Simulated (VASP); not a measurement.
An input for VASP 6.6.1 (Hf8Os7 (a cell with a defect)):

File INCAR:

```
PREC = Accurate ; ENCUT = 520
EDIFF = 1E-6 ; ISMEAR = -1
SIGMA = 0.1 ; LREAL = Auto
LASPH = T ; NELM = 100
ALGO = Fast ; ISIF = 2
LWAVE = F ; LCHARG = T
GGA = PE ; LELF = T
LVHAR = T ; NBANDS = 81
```

Contents of KPOINTS:

```
regular mesh
0
Gamma
  2 2 2
```

File POSCAR:

```
Hf8Os7
1.0
    6.5240580000      0.0000000000      0.0000000000
    0.0000000000      6.5240580000      0.0000000000
    0.0000000000      0.0000000000      6.5240580000
Os Hf
7 8
Direct
    0.2504635918      0.2501976531      0.2497603485
    0.2504638984      0.2501974998      0.7497585092
    0.2504625189      0.7501964268      0.2497563633
    0.2504602197      0.7501962735      0.7497552903
    0.7504632853      0.2501984194      1.2497624944
    0.7504629787      0.7501979596      0.2497595821
    0.7504593000      0.7502020981      0.7497591223
   -0.0028197174      0.0034826484     -0.0035211214
   -0.0028281478      0.0034832615      0.5030476430
   -0.0028197174      0.4969134241     -0.0035186689
   -0.0028250822      0.4969155700      0.5030476430
    0.5037485872      0.0034785098     -0.0035332304
    0.5037415363      0.0034815754      0.5030363004
    0.5037472076      0.4969106651     -0.0035292451
    0.5037435290      0.4969121979      0.5030407455
```

Potentials or basis: VASP PAW PBE potentials, release 64 (Os, Hf_pv).

Command:

```bash
$ cat potpaw_PBE.64/Os/POTCAR potpaw_PBE.64/Hf_pv/POTCAR > POTCAR
$ mpirun -np 1 vasp_std > vasp.out
```

**Question.** Does this run start?

**Answer.** The run stopped without a result. It printed:

OUTCAR:

```text
PREC = Accurate
   ENCUT = 520
   EDIFF = 1E-6
   ISMEAR = -1
   LREAL = Auto
   LASPH = T
   NELM = 100
   ISIF = 2
   GGA = PE

[... 73 lines left out ...]
|     E        R     R  R     R  O     O  R     R     ###     ###     ###     |
|     E        R     R  R     R  O     O  R     R     ###     ###     ###     |
|     EEEEE    RRRRRR   RRRRRR   O     O  RRRRRR       #       #       #      |
|     E        R   R    R   R    O     O  R   R                               |
|     E        R    R   R    R   O     O  R    R      ###     ###     ###     |
|     EEEEEEE  R     R  R     R  OOOOOOO  R     R     ###     ###     ###     |
|                                                                             |
|     VERY BAD NEWS! internal error in subroutine INVGRP: inverse of          |
|     rotation matrix was not found (increase SYMPREC) 3                      |
|                                                                             |
|       ---->  I REFUSE TO CONTINUE WITH THIS SICK JOB ... BYE!!! <----       |
|                                                                             |
 -----------------------------------------------------------------------------
```

On the terminal:

```text
POSCAR found type information on POSCAR OsHf
 POSCAR found :  2 types and      15 ions
[... 18 lines left out ...]

1
```

Timing: the PBE single point behind this (15 atoms in its input) lasted 1.2 s of wall time on one MPI rank of Intel Xeon Platinum 8375C (Ice Lake). The host was shared with other jobs, which can slow a run.
